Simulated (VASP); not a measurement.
# A VASP study of Si3N4 (LDA): structure first, properties next, part 7 of 7

Wanted: the relaxed cell of Si3N4 and its properties. The start is a cell from a database of measured crystal structures.

VASP 6.6.1; LDA; plane waves and PAW (Si, N).

So far, gap on the k-mesh (eV): step 2 (relaxing cell and atoms (LDA)) 4.23; step 6 (total and projected DOS (LDA)) 4.20; step 7 (zone-centre phonons (LDA)) 4.23. The relaxed cell has a = 7.577, c = 2.893 Å (conventional setting).

### 9. Optical spectrum (LDA)

LOPTICS sums transitions from filled to empty bands. The mesh is finer than in the run before. NBANDS is raised for it.

Contents of INCAR:

```
SYSTEM = Si3N4
PREC = Accurate
ENCUT = 520
EDIFF = 1E-06
NELM = 100
ISMEAR = 0
SIGMA = 0.05
LREAL = .FALSE.
ALGO = Normal
GGA = CA
NBANDS = 144
LORBIT = 11
LWAVE = .FALSE.
LCHARG = .FALSE.
KPAR = 8
LOPTICS = .TRUE.
NEDOS = 1500
CSHIFT = 0.1
```

Contents of POSCAR:

```
Si3N4
1.0
    7.5771658243      0.0000000015      0.0000000000
   -3.7885829134      6.5620180918      0.0000000000
    0.0000000000      0.0000000000      2.8929258871
Si N
6 8
Direct
    0.7674982124      0.1739084410      0.2500000000
    0.5935897713      0.7674982124      0.7500000000
    0.8260915590      0.5935897713      0.2500000000
    0.2325017876      0.8260915590      0.7500000000
    0.4064102287      0.2325017876      0.2500000000
    0.1739084410      0.4064102287      0.7500000000
    0.0295514522      0.3302420085      0.2500000000
    0.6993094437      0.0295514522      0.7500000000
    0.6697579915      0.6993094437      0.2500000000
    0.9704485478      0.6697579915      0.7500000000
    0.3006905563      0.9704485478      0.2500000000
    0.3302420085      0.3006905563      0.7500000000
    0.6666666667      0.3333333333      0.2500000000
    0.3333333333      0.6666666667      0.7500000000
```

Contents of KPOINTS:

```
Automatic mesh
0
Gamma
6 6 14
0 0 0
```

Potentials, in the order of the species: Si and N (LDA family, release 64).

Command:

```bash
$ mpirun -np 8 vasp_std
```

Output:

```text
[... set-up lines as in an earlier step ...]
 entering main loop
       N       E                     dE             d eps       ncg     rms          rms(c)
DAV:   1     0.210402057355E+03    0.21040E+03   -0.24517E+04 18448   0.411E+02
DAV:   2    -0.133297166271E+03   -0.34370E+03   -0.32507E+03 22184   0.133E+02
DAV:   3    -0.144856394216E+03   -0.11559E+02   -0.11395E+02 21800   0.206E+01
DAV:   4    -0.144913718034E+03   -0.57324E-01   -0.57312E-01 21608   0.151E+00
DAV:   5    -0.144914052780E+03   -0.33475E-03   -0.33474E-03 21208   0.113E-01    0.304E+01
DAV:   6    -0.127077642190E+03    0.17836E+02   -0.57402E+00 19824   0.990E+00    0.132E+01
DAV:   7    -0.126751120986E+03    0.32652E+00   -0.19442E+00 22264   0.274E+00    0.657E+00
DAV:   8    -0.126560076858E+03    0.19104E+00   -0.77078E-02 20944   0.689E-01    0.179E+00
DAV:   9    -0.126538010957E+03    0.22066E-01   -0.86535E-03 21872   0.256E-01    0.268E-01
DAV:  10    -0.126538251409E+03   -0.24045E-03   -0.90215E-04 21416   0.558E-02    0.128E-01
DAV:  11    -0.126538308260E+03   -0.56851E-04   -0.24449E-05 20784   0.119E-02    0.278E-02
DAV:  12    -0.126538309770E+03   -0.15106E-05   -0.34849E-06 22168   0.421E-03    0.130E-02
DAV:  13    -0.126538310623E+03   -0.85265E-06   -0.55839E-07 18912   0.202E-03
   1 F= -.12653831E+03 E0= -.12653831E+03  d E =-.206787E-12
 optical routines
 imaginary and real dielectric function
 recalculating local potential from charge density
 direction            1
 direction            2
 direction            3
```

Run time: 4 min. Hardware: 8 MPI ranks of AMD EPYC 7R43, shared host; peak memory 10 GiB.

Parts of OUTCAR (step 9):

```text
   k-points           NKPTS =     64   k-points in BZ     NKDIM =     64   number of bands    NBANDS=    144

   NELECT =      64.0000    total number of electrons

 E-fermi :   6.9813

 k-point     1 :       0.0000    0.0000    0.0000
  band No.  band energies     occupation
    ...
     28       5.4223      2.00000
     29       5.4223      2.00000
     30       6.2708      2.00000
     31       6.3727      2.00000
     32       6.5500      2.00000
     33      10.9607      0.00000
     34      11.4352      0.00000
     35      11.5987      0.00000
     36      11.5987      0.00000
     37      11.9336      0.00000
    ...

  Total        0.0418308      0.0418308     -0.0548173     -0.0000000      0.0000000      0.0000000
  in kB        0.4659349      0.4659349     -0.6105860     -0.0000001      0.0000000      0.0000000
  external PRESSURE =       0.1070946 kB  Pullay stress =       0.0000000 kB

 POSITION                                       TOTAL-FORCE (eV/Angst)
 -----------------------------------------------------------------------------------
      5.15659      1.14119      0.72323         0.005302     -0.007421      0.000000
      1.59000      5.03634      2.16969         0.009078      0.000881      0.000000
      4.01057      3.89515      0.72323         0.003776      0.008302      0.000000
     -1.36801      5.42083      2.16969        -0.005302      0.007421     -0.000000
      2.19859      1.52568      0.72323        -0.009078     -0.000881     -0.000000
     -0.22199      2.66687      2.16969        -0.003776     -0.008302      0.000000
     -1.02723      2.16705      0.72323         0.001464     -0.008009      0.000000
      5.18683      0.19392      2.16969         0.007668     -0.002736     -0.000000
      2.42548      4.58888      0.72323         0.006204      0.005273      0.000000
      4.81582      4.39496      2.16969        -0.001464      0.008009      0.000000
     -1.39824      6.36810      0.72323        -0.007668      0.002736     -0.000000
      1.36311      1.97314      2.16969        -0.006204     -0.005273     -0.000000
      3.78858      2.18734      0.72323        -0.000000     -0.000000      0.000000
     -0.00000      4.37468      2.16969        -0.000000     -0.000000     -0.000000
 -----------------------------------------------------------------------------------
    total drift:                                0.000000     -0.000000      0.000000

  FREE ENERGIE OF THE ION-ELECTRON SYSTEM (eV)
  ---------------------------------------------------
  free  energy   TOTEN  =      -126.5383106227 eV

  energy  without entropy=     -126.5383106227  energy(sigma->0) =     -126.53831062

 plasma frequency squared (from intraband transitions) (eV^2)
  --------------------------------------------------------------------------------------
       0.000       0.000      -0.000
       0.000       0.000       0.000
      -0.000       0.000       0.000

[... 9 parts as in an earlier step ...]

[... 7 further parts left out ...]
```

These are independent-particle spectra without excitons or local fields, and fine structure depends on the mesh and on CSHIFT.

This step gave:

| Item | Value |
| --- | --- |
| SCF cycles | 13 |
| bands | 144 |
| irreducible k-points | 64 |
| Fermi energy | 6.981 eV |
| pressure | 0.01071 GPa |
| valence top at k | 0, 0, 0.1429 |
| gap on the k-mesh | 4.204 eV |

The imaginary dielectric function has structure finer than the step of the table below, so its rows give means over 1 eV, whole bins alone (the curve runs from 0 to 25.0 eV). Peaks (eV: height): xx 7.7: 6.44, 8.9: 6.50; zz 8.9: 12.0, 9.5: 10.9.

The imaginary dielectric function by photon energy; means over each step:

| photon energy (eV) | xx | zz |
| --- | --- | --- |
| 1 | 0.00825 | 0.00802 |
| 2 | 0.0183 | 0.0176 |
| 3 | 0.0335 | 0.0316 |
| 4 | 0.0644 | 0.0627 |
| 5 | 0.302 | 0.205 |
| 6 | 2.15 | 1.19 |
| 7 | 3.94 | 4.02 |
| 8 | 5.97 | 5.18 |
| 9 | 6.06 | 9.63 |
| 10 | 6.17 | 6.87 |
| 11 | 5.90 | 5.68 |
| 12 | 4.88 | 4.55 |
| 13 | 4.29 | 3.62 |
| 14 | 3.35 | 3.39 |
| 15 | 2.67 | 3.23 |
| 16 | 2.21 | 2.64 |
| 17 | 1.73 | 1.74 |
| 18 | 1.43 | 1.14 |
| 19 | 1.07 | 0.864 |
| 20 | 0.820 | 0.574 |
| 21 | 0.627 | 0.487 |
| 22 | 0.471 | 0.419 |
| 23 | 0.402 | 0.330 |
| 24 | 0.352 | 0.288 |

The real dielectric function by photon energy:

| photon energy (eV) | xx | zz |
| --- | --- | --- |
| 0 | 4.42 | 4.49 |
| 1 | 4.47 | 4.53 |
| 2 | 4.59 | 4.66 |
| 3 | 4.84 | 4.89 |
| 4 | 5.30 | 5.32 |
| 5 | 6.32 | 6.08 |
| 6 | 7.37 | 7.90 |
| 7 | 6.89 | 7.72 |
| 8 | 4.84 | 6.39 |
| 9 | 3.37 | 3.48 |
| 10 | 2.34 | -0.0744 |
| 11 | 0.800 | 0.0529 |
| 12 | -0.608 | -0.652 |
| 13 | -0.712 | -0.812 |
| 14 | -1.08 | -0.504 |
| 15 | -0.894 | -0.834 |
| 16 | -0.972 | -1.21 |
| 17 | -0.971 | -1.53 |
| 18 | -0.853 | -1.18 |
| 19 | -0.670 | -0.905 |
| 20 | -0.567 | -0.626 |
| 21 | -0.426 | -0.331 |
| 22 | -0.230 | -0.220 |
| 23 | -0.0805 | -0.0779 |
| 24 | 0.0572 | 0.0496 |

Its static limit, 4.45, stands beside 4.26 from the response with local fields; local fields, the finite band count and the meshes make the difference. The mean of ε2 over directions passes 5 % of its top at 5.29 eV, against a least direct gap of 4.41 eV on this mesh, so the first direct transitions are weak, forbidden or few. The indirect gap (4.20 eV in the band run) doesn't show, since phonons are left out.

### 10. Summary of results

| Property | Result |
| --- | --- |
| relaxed volume | 10.27 Å³/atom |
| relaxed conventional cell a, b, c | 7.577, 7.577, 2.893 Å; angles 90.0, 90.0, 120.0° |
| space group after relaxing, within 0.02 Å | P6_3/m (No. 176) |
| band gap | 4.20 eV, indirect (least direct gap of that run 4.41 eV) |
| gap among the points of the DOS mesh alone, an upper bound | 4.20 eV |
| electronic dielectric constant, mean | 4.26 |
| ionic part of the static dielectric constant, mean | 3.84 |
| highest zone-centre mode | 1056 cm⁻¹ |
| largest field gradient Vzz | -43.27 V/Å² on N7 |
| strongest peak of ε2, mean over directions | 8.94 eV |
| ε1 at zero frequency, no local fields, mean | 4.45 |

In words: With LDA, Si3N4 relaxes to 10.27 Å³/atom in space group P6_3/m (held by the symmetry of the run) and has an indirect gap of 4.20 eV. Against the listed cell the volume lies -1.2 % (a -0.4 %, c -0.5 %). Zone-centre phonons (LDA): The principal values of the ionic part of the static dielectric tensor are 3.77, 3.87 and 3.87. Zone-centre phonons (LDA): Mean Born effective charge: Si1 3.35, N7 -2.51, N13 -2.53 e. Zone-centre phonons (LDA): The strongest infrared line lies at 897 cm⁻¹, followed by 858 and 418. Zone-centre phonons (LDA): The highest mode saved in this list at Γ, 1056.3 cm⁻¹, is mostly motion of N (82 % of the kinetic energy). Semilocal functionals usually underestimate gaps. Modes at Γ alone can't show that the crystal is stable at other wave vectors, and the LO-TO splitting is not included. No search among competing phases was made, and a listed structure need not be the one stable at ambient conditions. All values are for a static lattice at zero temperature.

[Lines on the potential files, build, host, timing and source positions are cut from VASP's logs without a mark.]

[Logs are printed without paths, hosts, clocks, repeated set-up lines and the standing remarks that a program may print on its own settings, such as how far it seeks lower states.]

[Hosts, paths, dates, database ids (printed as entryN), source tags and the programs' standing remarks are cut or masked in the printed files.]

[A measured line is paired with the nearest computed mode of its activity, which favours agreement.]

[In band tables of VASP the shares of atoms and orbitals are scaled to a sum of 1 inside the atoms' spheres.]
